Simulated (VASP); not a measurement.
# YSn3 (Pm-3m) in VASP: single point with PBEsol

Aim: the single point of YSn3 with PBEsol.

Everything below comes from runs of VASP 6.6.1. Logs are shortened: lines on timing, memory, paths and dates and some standing lists are left out, and cuts for length are marked.

### 1 The cell of the first run

It takes space group Pm-3m (No. 221, cubic). Conventional cell: a = 4.647 Å, b = 4.647 Å, c = 4.647 Å, α = 90.00°, β = 90.00°, γ = 90.00°. Within 4.3 Å of Y (site symmetry m-3m) lie 12 Sn at 3.29 Å. Within 4.3 Å of Sn (site symmetry 4/mmm) lie 4 Y at 3.29 Å and 8 Sn at 3.29 Å.

### 2 Single point, PBEsol

POSCAR reads:

```
YSn3
1.0
    4.6471340281      0.0000000000      0.0000000000
    0.0000000000      4.6471340281      0.0000000000
    0.0000000000      0.0000000000      4.6471340281
Y Sn
1 3
Direct
    0.0000000000      0.0000000000      0.0000000000
    0.0000000000      0.5000000000      0.5000000000
    0.5000000000      0.0000000000      0.5000000000
    0.5000000000      0.5000000000      0.0000000000
```

INCAR.step1 reads:

```
SYSTEM = YSn3
  PREC = Accurate
  ENCUT = 520
  EDIFF = 1E-6
  ISMEAR = 0
  SIGMA = 0.1
  LREAL = .FALSE.
  LASPH = .TRUE.
  NELM = 100
  ALGO = Fast
  ISIF = 2
  LWAVE = .FALSE.
  LCHARG = .TRUE.
  LMAXMIX = 4
  GGA = PS
  NBANDS = 34
```

KPOINTS.step1 reads:

```
Automatic mesh
0
G
  10 10 10
  0 0 0
```

INCAR.step2 reads:

```
SYSTEM = YSn3
  PREC = Accurate
  ENCUT = 520
  EDIFF = 1E-6
  ISMEAR = -5
  SIGMA = 0.1
  LREAL = .FALSE.
  LASPH = .TRUE.
  NELM = 100
  ALGO = Fast
  ISIF = 2
  LWAVE = .FALSE.
  LCHARG = .FALSE.
  LMAXMIX = 4
  GGA = PS
  LORBIT = 11
  NBANDS = 34
  NEDOS = 2001
  ICHARG = 11
```

KPOINTS.step2 reads:

```
Automatic mesh
0
G
  15 15 15
  0 0 0
```

Potentials or basis: VASP PAW PBE potentials, release 64 (Y_sv, Sn_d).

On the command line:

```console
> cat potpaw_PBE.64/Y_sv/POTCAR potpaw_PBE.64/Sn_d/POTCAR > POTCAR
> cp INCAR.step1 INCAR
> cp KPOINTS.step1 KPOINTS
> mpirun -np 1 vasp_std > vasp.out
> cp INCAR.step2 INCAR
> cp KPOINTS.step2 KPOINTS
> mpirun -np 1 vasp_std > vasp.out
```

OUTCAR:

```text
SYSTEM = YSn3
   PREC = Accurate
   ENCUT = 520
   EDIFF = 1E-6
   ISMEAR = -5
   LREAL = .FALSE.
   LASPH = .TRUE.
   NELM = 100
   ISIF = 2
   GGA = PS
   LORBIT = 11
   ICHARG = 11

 ion  position               nearest neighbor table
   1  0.000  0.000  0.000-   2 3.29   3 3.29   4 3.29   2 3.29   3 3.29   2 3.29   4 3.29   2 3.29
                             3 3.29   4 3.29   3 3.29   4 3.29
   2  0.000  0.500  0.500-   1 3.29   3 3.29   4 3.29   1 3.29   4 3.29   1 3.29   3 3.29   1 3.29
                             3 3.29   4 3.29   4 3.29   3 3.29
   3  0.500  0.000  0.500-   1 3.29   2 3.29   4 3.29   1 3.29   4 3.29   2 3.29   4 3.29   4 3.29
                             1 3.29   2 3.29   1 3.29   2 3.29
   4  0.500  0.500  0.000-   1 3.29   2 3.29   3 3.29   2 3.29   3 3.29   1 3.29   3 3.29   3 3.29
                             1 3.29   2 3.29   2 3.29   1 3.29

  LATTYP: Found a simple cubic cell.
 ALAT       =     4.6471340281

  Lattice vectors:

 A1 = (   4.6471340281,   0.0000000000,   0.0000000000)
 A2 = (   0.0000000000,   4.6471340281,   0.0000000000)
 A3 = (   0.0000000000,   0.0000000000,   4.6471340281)

Analysis of symmetry for initial positions (statically):
=====================================================================
 Subroutine PRICEL returns:
 Original cell was already a primitive cell.

 Routine SETGRP: Setting up the symmetry group for a
 simple cubic supercell.

 Subroutine GETGRP returns: Found 48 space group operations
 (whereof 48 operations were pure point group operations)
 out of a pool of 48 trial point group operations.

The static configuration has the point symmetry O_h .

Analysis of symmetry for dynamics (positions and initial velocities):
=====================================================================
 Subroutine PRICEL returns:
 Original cell was already a primitive cell.

 Routine SETGRP: Setting up the symmetry group for a
 simple cubic supercell.

 Subroutine GETGRP returns: Found 48 space group operations
 (whereof 48 operations were pure point group operations)
 out of a pool of 48 trial point group operations.

The dynamic configuration has the point symmetry O_h .

 Subroutine INISYM returns: Found 48 space group operations
 (whereof 48 operations are pure point group operations),
 and found     1 'primitive' translations

----------------------------------------------------------------------------------------

                                     Primitive cell

  volume of cell :     100.3588

  direct lattice vectors                    reciprocal lattice vectors
     4.647134028  0.000000000  0.000000000     0.215186391  0.000000000  0.000000000
     0.000000000  4.647134028  0.000000000     0.000000000  0.215186391  0.000000000
     0.000000000  0.000000000  4.647134028     0.000000000  0.000000000  0.215186391

  length of vectors
     4.647134028  4.647134028  4.647134028     0.215186391  0.215186391  0.215186391

  position of ions in fractional coordinates (direct lattice)
     0.000000000  0.000000000  0.000000000
     0.000000000  0.500000000  0.500000000
     0.500000000  0.000000000  0.500000000
     0.500000000  0.500000000  0.000000000

  ion indices of the primitive-cell ions
   primitive index   ion index
                 1           1
                 2           2
                 3           3
                 4           4

----------------------------------------------------------------------------------------

 KPOINTS: Automatic mesh

Automatic generation of k-mesh.
 Grid dimensions read from file:
 generate k-points for:   15   15   15

 Generating k-lattice:

  Cartesian coordinates                     Fractional coordinates (reciprocal lattice)
     0.014345759  0.000000000  0.000000000     0.066666667  0.000000000  0.000000000
     0.000000000  0.014345759  0.000000000     0.000000000  0.066666667  0.000000000
     0.000000000  0.000000000  0.014345759     0.000000000  0.000000000  0.066666667

  Length of vectors
     0.014345759  0.014345759  0.014345759

  Shift w.r.t. Gamma in fractional coordinates (k-lattice)
     0.000000000  0.000000000  0.000000000

 TETIRR: Found   1667 inequivalent tetrahedra from    20250

 Subroutine IBZKPT returns following result:
 ===========================================

 Found    120 irreducible k-points:

 Following reciprocal coordinates:
            Coordinates               Weight
  0.000000  0.000000  0.000000      1.000000
  0.066667  0.000000  0.000000      6.000000
  0.133333  0.000000  0.000000      6.000000
  0.200000  0.000000  0.000000      6.000000
  0.266667  0.000000  0.000000      6.000000
  0.333333  0.000000  0.000000      6.000000
[... 16 lines left out ...]
  0.266667  0.200000  0.000000     24.000000
  0.333333  0.200000  0.000000     24.000000
 [... further k-points ...]
   k-points           NKPTS =    120   k-points in BZ     NKDIM =    120   number of bands    NBANDS=     34
   number of dos      NEDOS =   2001   number of ions     NIONS =      4
   total plane-waves  NPLWV =  46656
   dimension x,y,z NGX =    36 NGY =   36 NGZ =   36
   dimension x,y,z NGXF=    72 NGYF=   72 NGZF=   72
   ions per type =               1   3
   NGX,Y,Z   is equivalent  to a cutoff of  12.88, 12.88, 12.88 a.u.
   NGXF,Y,Z  is equivalent  to a cutoff of  25.76, 25.76, 25.76 a.u.
 SYSTEM =  YSn3
   PREC   = accura    normal or accurate (medium, high low for compatibility)
   ISTART =      0    job   : 0-new  1-cont  2-samecut
   ICHARG =     11    charge: 1-file 2-atom 10-const
   ISPIN  =      1    spin polarized calculation?
   LNONCOLLINEAR =      F non collinear calculations
   LSORBIT =      F    spin-orbit coupling
   LASPH  =      T    aspherical Exc in radial PAW
   ENCUT  =  520.0 eV  38.22 Ry    6.18 a.u.   8.64  8.64  8.64*2*pi/ulx,y,z
   NELM   =    100;   NELMIN=  2; NELMDL=  0     # of ELM steps
   EDIFF  = 0.1E-05   stopping-criterion for ELM
   LREAL  =      F    real-space projection
   EDIFFG = 0.1E-04   stopping-criterion for IOM
   NSW    =      0    number of steps for IOM
   IBRION =     -1    ionic relax: 0-MD 1-quasi-New 2-CG
   NFREE  =      0    steps in history (QN), initial steepest desc. (CG)
   ISIF   =      2    stress and relaxation
   ISYM   =      2    0-nonsym 1-usesym 2-fastsym
   POTIM  = 0.5000    time-step for ionic-motion
   TEBEG  =    0.0;   TEEND  =   0.0 temperature during run
   PSTRESS=    0.0 pullay stress
   NELECT =      53.0000    total number of electrons
   NUPDOWN=      -1.0000    fix difference up-down
   EMIN   =  10.00;   EMAX   =-10.00  energy-range for DOS
   EFERMI =   0.00;   METHOD = LEGACY
   ISMEAR =    -5;   SIGMA  =   0.10  broadening in eV -4-tet -1-fermi 0-gaus
   EFERMI_NEDOS =   21; number of points for ismear=-14 and -15
   IALGO  =     68    algorithm
   IMIX   =      4    mixing-type and parameters
     AMIX     =   0.40;   BMIX     =  1.00
     AMIX_MAG =   1.60;   BMIX_MAG =  1.00
  volume/ion in A,a.u.               =      25.09       169.31
  Fermi-wavevector in a.u.,A,eV,Ry     =   1.323269  2.500616 23.824370  1.751042
  Thomas-Fermi vector in A             =   2.452890
   LORBIT       =     11    0 simple, 1 ext, 2 COOP (PROOUT), +10 PAW based schemes
   GGA     = PS    functional components
   LHFCALC =     F    Hartree Fock is set to
   AEXX    =    0.0000 exact exchange contribution
   IVDW    =     0    specifies the selected vdW correction
   LEPSILON=     F    determine dielectric tensor
   LRPA    =     F    only Hartree local field effects (RPA)
 non-spin polarized calculation
 RMM-DIIS sequential band-by-band and
 Fermi weights with tetrahedron method with Bloechl corrections
  energy-cutoff  :      520.00
  volume of cell :      100.36
 maximum number of plane-waves:      2721
 NGX is ok and might be reduce to    36

 number of electron      52.9999964 magnetization

 Free energy of the ion-electron system (eV)
  ---------------------------------------------------
  ext. energy  EPLUGINS =         0.00000000
  ---------------------------------------------------
  free energy    TOTEN  =       -21.59753966 eV

  energy without entropy =      -21.59753966  energy(sigma->0) =      -21.59753966

 E-fermi :   8.0940     XC(G=0): -10.8214

 val. band max:        8.0907043248   @ k =   0.4000   0.2000   0.0667
 cond. band min:       8.0281407805   @ k =   0.4667   0.4667   0.0000
 fundamental gap:     -0.0625635442
 Fermi energy:         8.0940040911

 k-point     1 :       0.0000    0.0000    0.0000
  band No.  band energies     occupation
      1     -35.0484      2.00000
      2     -15.0896      2.00000
      3     -15.0896      2.00000
      4     -15.0896      2.00000
      5     -13.4662      2.00000
      6     -13.4662      2.00000
[... 26 lines left out ...]
     33      10.0582      0.00000
     34      10.0582      0.00000

 k-point     2 :       0.0667    0.0000    0.0000
  band No.  band energies     occupation
      1     -35.0484      2.00000
      2     -15.0918      2.00000
      3     -15.0904      2.00000
      4     -15.0904      2.00000
      5     -13.4658      2.00000
      6     -13.4630      2.00000
[... 26 lines left out ...]
     33      10.2934      0.00000
     34      10.8377      0.00000
[... 775 lines left out ...]
     33      11.6332      0.00000
     34      12.4279      0.00000

 k-point    24 :       0.3333    0.2000    0.0000
  band No.  band energies     occupation
      1     -35.0476      2.00000
      2     -15.1280      2.00000
      3     -15.1105      2.00000
      4     -15.1095      2.00000
      5     -13.4340      2.00000
      6     -13.4149      2.00000
[... 26 lines left out ...]
     33      11.7486      0.00000
     34      12.1826      0.00000

 [... further k-points ...]

------------------------ aborting loop because EDIFF is reached ----------------------------------------

  FORCE on cell =-STRESS in cart. coord.  units (eV):
  Direction    XX          YY          ZZ          XY          YZ          ZX
  --------------------------------------------------------------------------------------
  -------------------------------------------------------------------------------------
  Total       -0.3679136     -0.3679136     -0.3679136     -0.0000000     -0.0000000     -0.0000000
  in kB       -5.8735525     -5.8735525     -5.8735525     -0.0000000     -0.0000000     -0.0000000
  external PRESSURE =      -5.8735525 kB  Pullay stress =       0.0000000 kB

 VOLUME and BASIS-vectors are now :
 -----------------------------------------------------------------------------
  energy-cutoff  :      520.00
  volume of cell :      100.36
      direct lattice vectors                 reciprocal lattice vectors
     4.647134028  0.000000000  0.000000000     0.215186391  0.000000000  0.000000000
     0.000000000  4.647134028  0.000000000     0.000000000  0.215186391  0.000000000
     0.000000000  0.000000000  4.647134028     0.000000000  0.000000000  0.215186391

 POSITION                                       TOTAL-FORCE (eV/Angst)
 -----------------------------------------------------------------------------------
      0.00000      0.00000      0.00000         0.000000      0.000000      0.000000
      0.00000      2.32357      2.32357         0.000000      0.000000      0.000000
      2.32357      0.00000      2.32357         0.000000      0.000000      0.000000
      2.32357      2.32357      0.00000         0.000000      0.000000      0.000000
 -----------------------------------------------------------------------------------
    total drift:                                0.000000      0.000000      0.000000

  FREE ENERGIE OF THE ION-ELECTRON SYSTEM (eV)
  ---------------------------------------------------
  free  energy   TOTEN  =       -21.5975396624 eV

  energy  without entropy=      -21.5975396624  energy(sigma->0) =      -21.59753966

 total charge

# of ion       s       p       d       f       tot
--------------------------------------------------
    1        2.171   6.233   1.049   0.031   9.484
    2        1.229   1.073   9.981   0.000  12.283
    3        1.229   1.073   9.981   0.000  12.283
    4        1.229   1.073   9.981   0.000  12.283
--------------------------------------------------
tot          5.857   9.453  30.992   0.031  46.333
```

Wall time 15 min (1 thread of Intel Xeon Platinum 8488C (Sapphire Rapids), shared host); peak memory 0.47 GiB.

What came out:

- Valence electrons inside the program's atomic spheres: Y 9.48; Sn 12.28

Caveat: the PAW data sets were made with another functional, which shifts forces and pressure a little; spin-orbit coupling is left out, which moves the levels of the heavy elements; tetrahedron occupations give inexact forces and stress in metals.
